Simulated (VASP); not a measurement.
# NaCl (Pm-3m) in VASP: further runs, part 2 of 3

VASP 6.6.1. The steps go on from the part before.

**3. Relaxation of cell and atoms, PBEsol+D3(BJ), target pressure 32 GPa, at which the enthalpy is minimised**

This run uses another cell than the first one, of 13.15 Å³/atom, 0.612 times its volume.

File INCAR:

```
ALGO = Normal
EDIFF = 1E-7
EDIFFG = -0.002
ENCUT = 520
GGA = PS
IBRION = 2
ISIF = 3
ISMEAR = 0
IVDW = 12
LASPH = T
LCHARG = F
LREAL = F
LWAVE = F
NELM = 60
NSW = 80
PREC = Accurate
PSTRESS = 320.0
SIGMA = 0.02
```

File KPOINTS:

```
k-points
0
Gamma
  10 10 10
```

File POSCAR:

```
NaCl                                    
1.0
    2.9741813501      0.0000000000      0.0000000000
   -0.0000000000      2.9741813501      0.0000000000
   -0.0000000000      0.0000000000      2.9741813501
  Na              Cl            
     1     1
Direct
     0.0000000000000000    0.0000000000000000    0.0000000000000000
     0.5000000000000000    0.5000000000000000    0.5000000000000000
```

Potentials or basis: VASP PAW PBE potentials, release 64 (Na_pv, Cl).

The run is started by

```console
$ cat potpaw_PBE.64/Na_pv/POTCAR potpaw_PBE.64/Cl/POTCAR > POTCAR
$ mpirun -np 1 vasp_std > vasp.out
```

OUTCAR:

```text
EDIFF = 1E-7
   EDIFFG = -0.002
   ENCUT = 520
   GGA = PS
   IBRION = 2
   ISIF = 3
   ISMEAR = 0
   IVDW = 12
   LASPH = T
   LREAL = F
   NELM = 60
   NSW = 80
   PREC = Accurate
   PSTRESS = 320.0
 IVDW          = 12

 ion  position               nearest neighbor table
   1  0.000  0.000  0.000-   2 2.58   2 2.58   2 2.58   2 2.58   2 2.58   2 2.58   2 2.58   2 2.58

   2  0.500  0.500  0.500-   1 2.58   1 2.58   1 2.58   1 2.58   1 2.58   1 2.58   1 2.58   1 2.58

  LATTYP: Found a simple cubic cell.
 ALAT       =     2.9741813501

  Lattice vectors:

 A1 = (   2.9741813501,   0.0000000000,   0.0000000000)
 A2 = (   0.0000000000,   2.9741813501,   0.0000000000)
 A3 = (   0.0000000000,   0.0000000000,   2.9741813501)

Analysis of symmetry for initial positions (statically):
=====================================================================
 Subroutine PRICEL returns:
 Original cell was already a primitive cell.

 Routine SETGRP: Setting up the symmetry group for a
 simple cubic supercell.

 Subroutine GETGRP returns: Found 48 space group operations
 (whereof 48 operations were pure point group operations)
 out of a pool of 48 trial point group operations.

The static configuration has the point symmetry O_h .

Analysis of symmetry for dynamics (positions and initial velocities):
=====================================================================
 Subroutine PRICEL returns:
 Original cell was already a primitive cell.

 Routine SETGRP: Setting up the symmetry group for a
 simple cubic supercell.

 Subroutine GETGRP returns: Found 48 space group operations
 (whereof 48 operations were pure point group operations)
 out of a pool of 48 trial point group operations.

The dynamic configuration has the point symmetry O_h .

 Subroutine INISYM returns: Found 48 space group operations
 (whereof 48 operations are pure point group operations),
 and found     1 'primitive' translations

----------------------------------------------------------------------------------------

                                     Primitive cell

  volume of cell :      26.3089

  direct lattice vectors                    reciprocal lattice vectors
     2.974181350  0.000000000  0.000000000     0.336226976  0.000000000  0.000000000
     0.000000000  2.974181350  0.000000000     0.000000000  0.336226976  0.000000000
     0.000000000  0.000000000  2.974181350     0.000000000  0.000000000  0.336226976

  length of vectors
     2.974181350  2.974181350  2.974181350     0.336226976  0.336226976  0.336226976

  position of ions in fractional coordinates (direct lattice)
     0.000000000  0.000000000  0.000000000
     0.500000000  0.500000000  0.500000000

  ion indices of the primitive-cell ions
   primitive index   ion index
                 1           1
                 2           2

----------------------------------------------------------------------------------------

 KPOINTS: k-points

Automatic generation of k-mesh.
 Grid dimensions read from file:
 generate k-points for:   10   10   10

 Generating k-lattice:

  Cartesian coordinates                     Fractional coordinates (reciprocal lattice)
     0.033622698  0.000000000  0.000000000     0.100000000  0.000000000  0.000000000
     0.000000000  0.033622698  0.000000000     0.000000000  0.100000000  0.000000000
     0.000000000  0.000000000  0.033622698     0.000000000  0.000000000  0.100000000

  Length of vectors
     0.033622698  0.033622698  0.033622698

  Shift w.r.t. Gamma in fractional coordinates (k-lattice)
     0.000000000  0.000000000  0.000000000

 Subroutine IBZKPT returns following result:
 ===========================================

 Found     56 irreducible k-points:

 Following reciprocal coordinates:
            Coordinates               Weight
  0.000000  0.000000  0.000000      1.000000
  0.100000  0.000000  0.000000      6.000000
  0.200000  0.000000  0.000000      6.000000
  0.300000  0.000000  0.000000      6.000000
  0.400000  0.000000  0.000000      6.000000
  0.500000  0.000000  0.000000      3.000000
[... 16 lines left out ...]
  0.200000  0.100000  0.100000     24.000000
  0.300000  0.100000  0.100000     24.000000
 [... further k-points ...]
   k-points           NKPTS =     56   k-points in BZ     NKDIM =     56   number of bands    NBANDS=     11
   number of dos      NEDOS =    301   number of ions     NIONS =      2
   total plane-waves  NPLWV =  13824
   dimension x,y,z NGX =    24 NGY =   24 NGZ =   24
   dimension x,y,z NGXF=    48 NGYF=   48 NGZF=   48
   ions per type =               1   1
   NGX,Y,Z   is equivalent  to a cutoff of  13.42, 13.42, 13.42 a.u.
   NGXF,Y,Z  is equivalent  to a cutoff of  26.83, 26.83, 26.83 a.u.
 SYSTEM =  unknown system
   PREC   = accura    normal or accurate (medium, high low for compatibility)
   ISTART =      0    job   : 0-new  1-cont  2-samecut
   ICHARG =      2    charge: 1-file 2-atom 10-const
   ISPIN  =      1    spin polarized calculation?
   LNONCOLLINEAR =      F non collinear calculations
   LSORBIT =      F    spin-orbit coupling
   LASPH  =      T    aspherical Exc in radial PAW
   ENCUT  =  520.0 eV  38.22 Ry    6.18 a.u.   5.53  5.53  5.53*2*pi/ulx,y,z
   NELM   =     60;   NELMIN=  2; NELMDL= -5     # of ELM steps
   EDIFF  = 0.1E-06   stopping-criterion for ELM
   LREAL  =      F    real-space projection
   EDIFFG = -.2E-02   stopping-criterion for IOM
   NSW    =     80    number of steps for IOM
   IBRION =      2    ionic relax: 0-MD 1-quasi-New 2-CG
   NFREE  =      1    steps in history (QN), initial steepest desc. (CG)
   ISIF   =      3    stress and relaxation
   ISYM   =      2    0-nonsym 1-usesym 2-fastsym
   POTIM  = 0.5000    time-step for ionic-motion
   TEBEG  =    0.0;   TEEND  =   0.0 temperature during run
   PSTRESS=  320.0 pullay stress
   NELECT =      14.0000    total number of electrons
   NUPDOWN=      -1.0000    fix difference up-down
   EMIN   =  10.00;   EMAX   =-10.00  energy-range for DOS
   EFERMI =   0.00;   METHOD = LEGACY
   ISMEAR =     0;   SIGMA  =   0.02  broadening in eV -4-tet -1-fermi 0-gaus
   EFERMI_NEDOS =   21; number of points for ismear=-14 and -15
   IALGO  =     38    algorithm
   IMIX   =      4    mixing-type and parameters
     AMIX     =   0.40;   BMIX     =  1.00
     AMIX_MAG =   1.60;   BMIX_MAG =  1.00
  volume/ion in A,a.u.               =      13.15        88.77
  Fermi-wavevector in a.u.,A,eV,Ry     =   1.326631  2.506969 23.945562  1.759949
  Thomas-Fermi vector in A             =   2.456003
   LORBIT       =      0    0 simple, 1 ext, 2 COOP (PROOUT), +10 PAW based schemes
   GGA     = PS    functional components
   LHFCALC =     F    Hartree Fock is set to
   AEXX    =    0.0000 exact exchange contribution
   IVDW    =    12    specifies the selected vdW correction
   LEPSILON=     F    determine dielectric tensor
   LRPA    =     F    only Hartree local field effects (RPA)
 conjugate gradient relaxation of ions
 non-spin polarized calculation
 Gauss-broadening in eV      SIGMA  =   0.02
  energy-cutoff  :      520.00
  volume of cell :       26.31
 maximum number of plane-waves:       739
 NGX is ok and might be reduce to    24
   NGX = 11   NGY = 11   NGZ = 11

--------------------------------------- Ionic step        1  -------------------------------------------

 number of electron      13.9999994 magnetization

 Free energy of the ion-electron system (eV)
  ---------------------------------------------------
  ext. energy  EPLUGINS =         0.00000000
  ---------------------------------------------------
  free energy    TOTEN  =        -5.63822090 eV

  energy without entropy =       -5.63822090  energy(sigma->0) =       -5.63822090

------------------------ aborting loop because EDIFF is reached ----------------------------------------

 Edisp (eV)   -0.66423

 E8    (eV) :    -0.4281
[... 75 lines left out ...]
--------------------------------------- Ionic step        3  -------------------------------------------

 number of electron      13.9999994 magnetization

 Free energy of the ion-electron system (eV)
  ---------------------------------------------------
  ext. energy  EPLUGINS =         0.00000000
  ---------------------------------------------------
  free energy    TOTEN  =        -5.63705905 eV

  energy without entropy =       -5.63705905  energy(sigma->0) =       -5.63705905

 E-fermi :   5.3013     XC(G=0): -10.9436

 val. band max:        5.1328892025   @ k =   0.5000   0.5000   0.0000
 cond. band min:       9.7609603637   @ k =   0.5000   0.5000   0.0000
 fundamental gap:      4.6280711613
 Fermi energy:         5.3013251975

 k-point     1 :       0.0000    0.0000    0.0000
  band No.  band energies     occupation
      1     -17.0674      2.00000
      2     -17.0674      2.00000
      3     -17.0674      2.00000
      4     -10.8927      2.00000
      5       4.0531      2.00000
      6       4.0531      2.00000
      7       4.0531      2.00000
      8      11.3940      0.00000
      9      12.2318      0.00000
     10      12.2318      0.00000
     11      22.6450      0.00000
[... 309 lines left out ...]
 k-point    24 :       0.3000    0.1000    0.1000
  band No.  band energies     occupation
      1     -17.2490      2.00000
      2     -17.0748      2.00000
      3     -17.0669      2.00000
      4      -9.9604      2.00000
      5       0.6926      2.00000
      6       3.7822      2.00000
      7       3.8115      2.00000
      8      13.6581      0.00000
      9      14.2968      0.00000
     10      16.0711      0.00000
     11      17.5603      0.00000

 [... further k-points ...]

------------------------ aborting loop because EDIFF is reached ----------------------------------------

 Edisp (eV)   -0.66437

 E8    (eV) :    -0.4282
[... 29 lines left out ...]
  energy  without entropy=       -6.3014262258  energy(sigma->0) =       -6.30142623

  enthalpy is  TOTEN    =        -1.0478303756 eV   P V=        5.2535958501

 reached required accuracy - stopping structural energy minimisation
```

OSZICAR:

```text
N       E                     dE             d eps       ncg     rms          rms(c)
DAV:   1     0.101275119043E+03    0.10128E+03   -0.77554E+03  1235   0.149E+03
DAV:   2     0.661975327268E+00   -0.10061E+03   -0.91810E+02  1389   0.321E+02
DAV:   3    -0.576184998949E+01   -0.64238E+01   -0.63141E+01  1482   0.791E+01
[... 18 lines left out ...]
DAV:   1    -0.563706190255E+01   -0.11751E-02   -0.69575E-05  1433   0.148E-01    0.118E-02
DAV:   2    -0.563705978847E+01    0.21141E-05   -0.29609E-06  1409   0.248E-02    0.511E-03
DAV:   3    -0.563705922493E+01    0.56354E-06   -0.12763E-06  1400   0.152E-02    0.219E-03
DAV:   4    -0.563705903193E+01    0.19301E-06   -0.43092E-08   712   0.253E-03    0.321E-04
DAV:   5    -0.563705904694E+01   -0.15016E-07   -0.81671E-09   688   0.113E-03
   3 F= -.10478304E+01 E0= -.10478304E+01  d E =-.632846E-06
```

Run time: 12 s. Hardware: 1 thread of Intel Xeon 6975P-C (Granite Rapids), shared host; peak memory 0.15 GiB.

Results:

```
Free energy                                            : -6.3014 eV
Relaxed volume                                         : 13.15 Å³/atom
Relaxed cell                                           : a = 2.974 Å, b = 2.974 Å, c = 2.974 Å, α = 90.00°, β = 90.00°, γ = 90.00°
Space group after relaxing (to 0.05 Å)                 : Pm-3m (No. 221)
Energy change on relaxing (the enthalpy is what falls) : +0.5 meV/atom
Ionic steps                                            : 3
Pressure after relaxing                                : 32.0 GPa
Band gap on the k mesh                                 : 4.63 eV, direct
Dispersion energy per atom                             : -0.332 eV
```

The path:
| step | energy change (eV) | largest force (eV/Å) | pressure (GPa) | volume (Å³) |
| --- | --- | --- | --- | --- |
| 1 | 0.0000 | 0.0000 | 31.97 | 26.31 |
| 2 | 0.0021 | 0.0000 | 32.03 | 26.30 |
| 3 | 0.0010 | 0.0000 | 32.00 | 26.30 |

Final structure:
```cif
data_structure
_symmetry_space_group_name_H-M 'P 1'
_symmetry_Int_Tables_number 1
_cell_length_a 2.9740
_cell_length_b 2.9740
_cell_length_c 2.9740
_cell_angle_alpha 90.000
_cell_angle_beta 90.000
_cell_angle_gamma 90.000
_cell_volume 26.30
loop_
_atom_site_label
_atom_site_type_symbol
_atom_site_fract_x
_atom_site_fract_y
_atom_site_fract_z
_atom_site_occupancy
Na1 Na 0.00000 0.00000 0.00000 1
Cl1 Cl 0.50000 0.50000 0.50000 1
```

Levels at points of the mesh, in eV from the valence-band top:
```tsv
k point	band 5	band 6	band 7	band 8	band 9	band 10
(0.00, 0.00, 0.00)	-1.08	-1.08	-1.08	6.26	7.10	7.10
(0.50, 0.00, 0.00)	-6.01	-0.64	-0.64	8.54	9.59	12.45
(0.50, 0.50, 0.00)	-4.65	-4.65	0.00	4.63	10.51	12.82
(0.50, 0.50, 0.50)	-4.06	-4.06	-4.06	6.43	6.43	6.43
```

Caveat: the cell is relaxed towards a set pressure, so the enthalpy falls and the energy may rise; the PAW data sets were made with another functional, which shifts forces and pressure a little. A k mesh can miss the band edges.

(Part 2 of 3 ends here.)
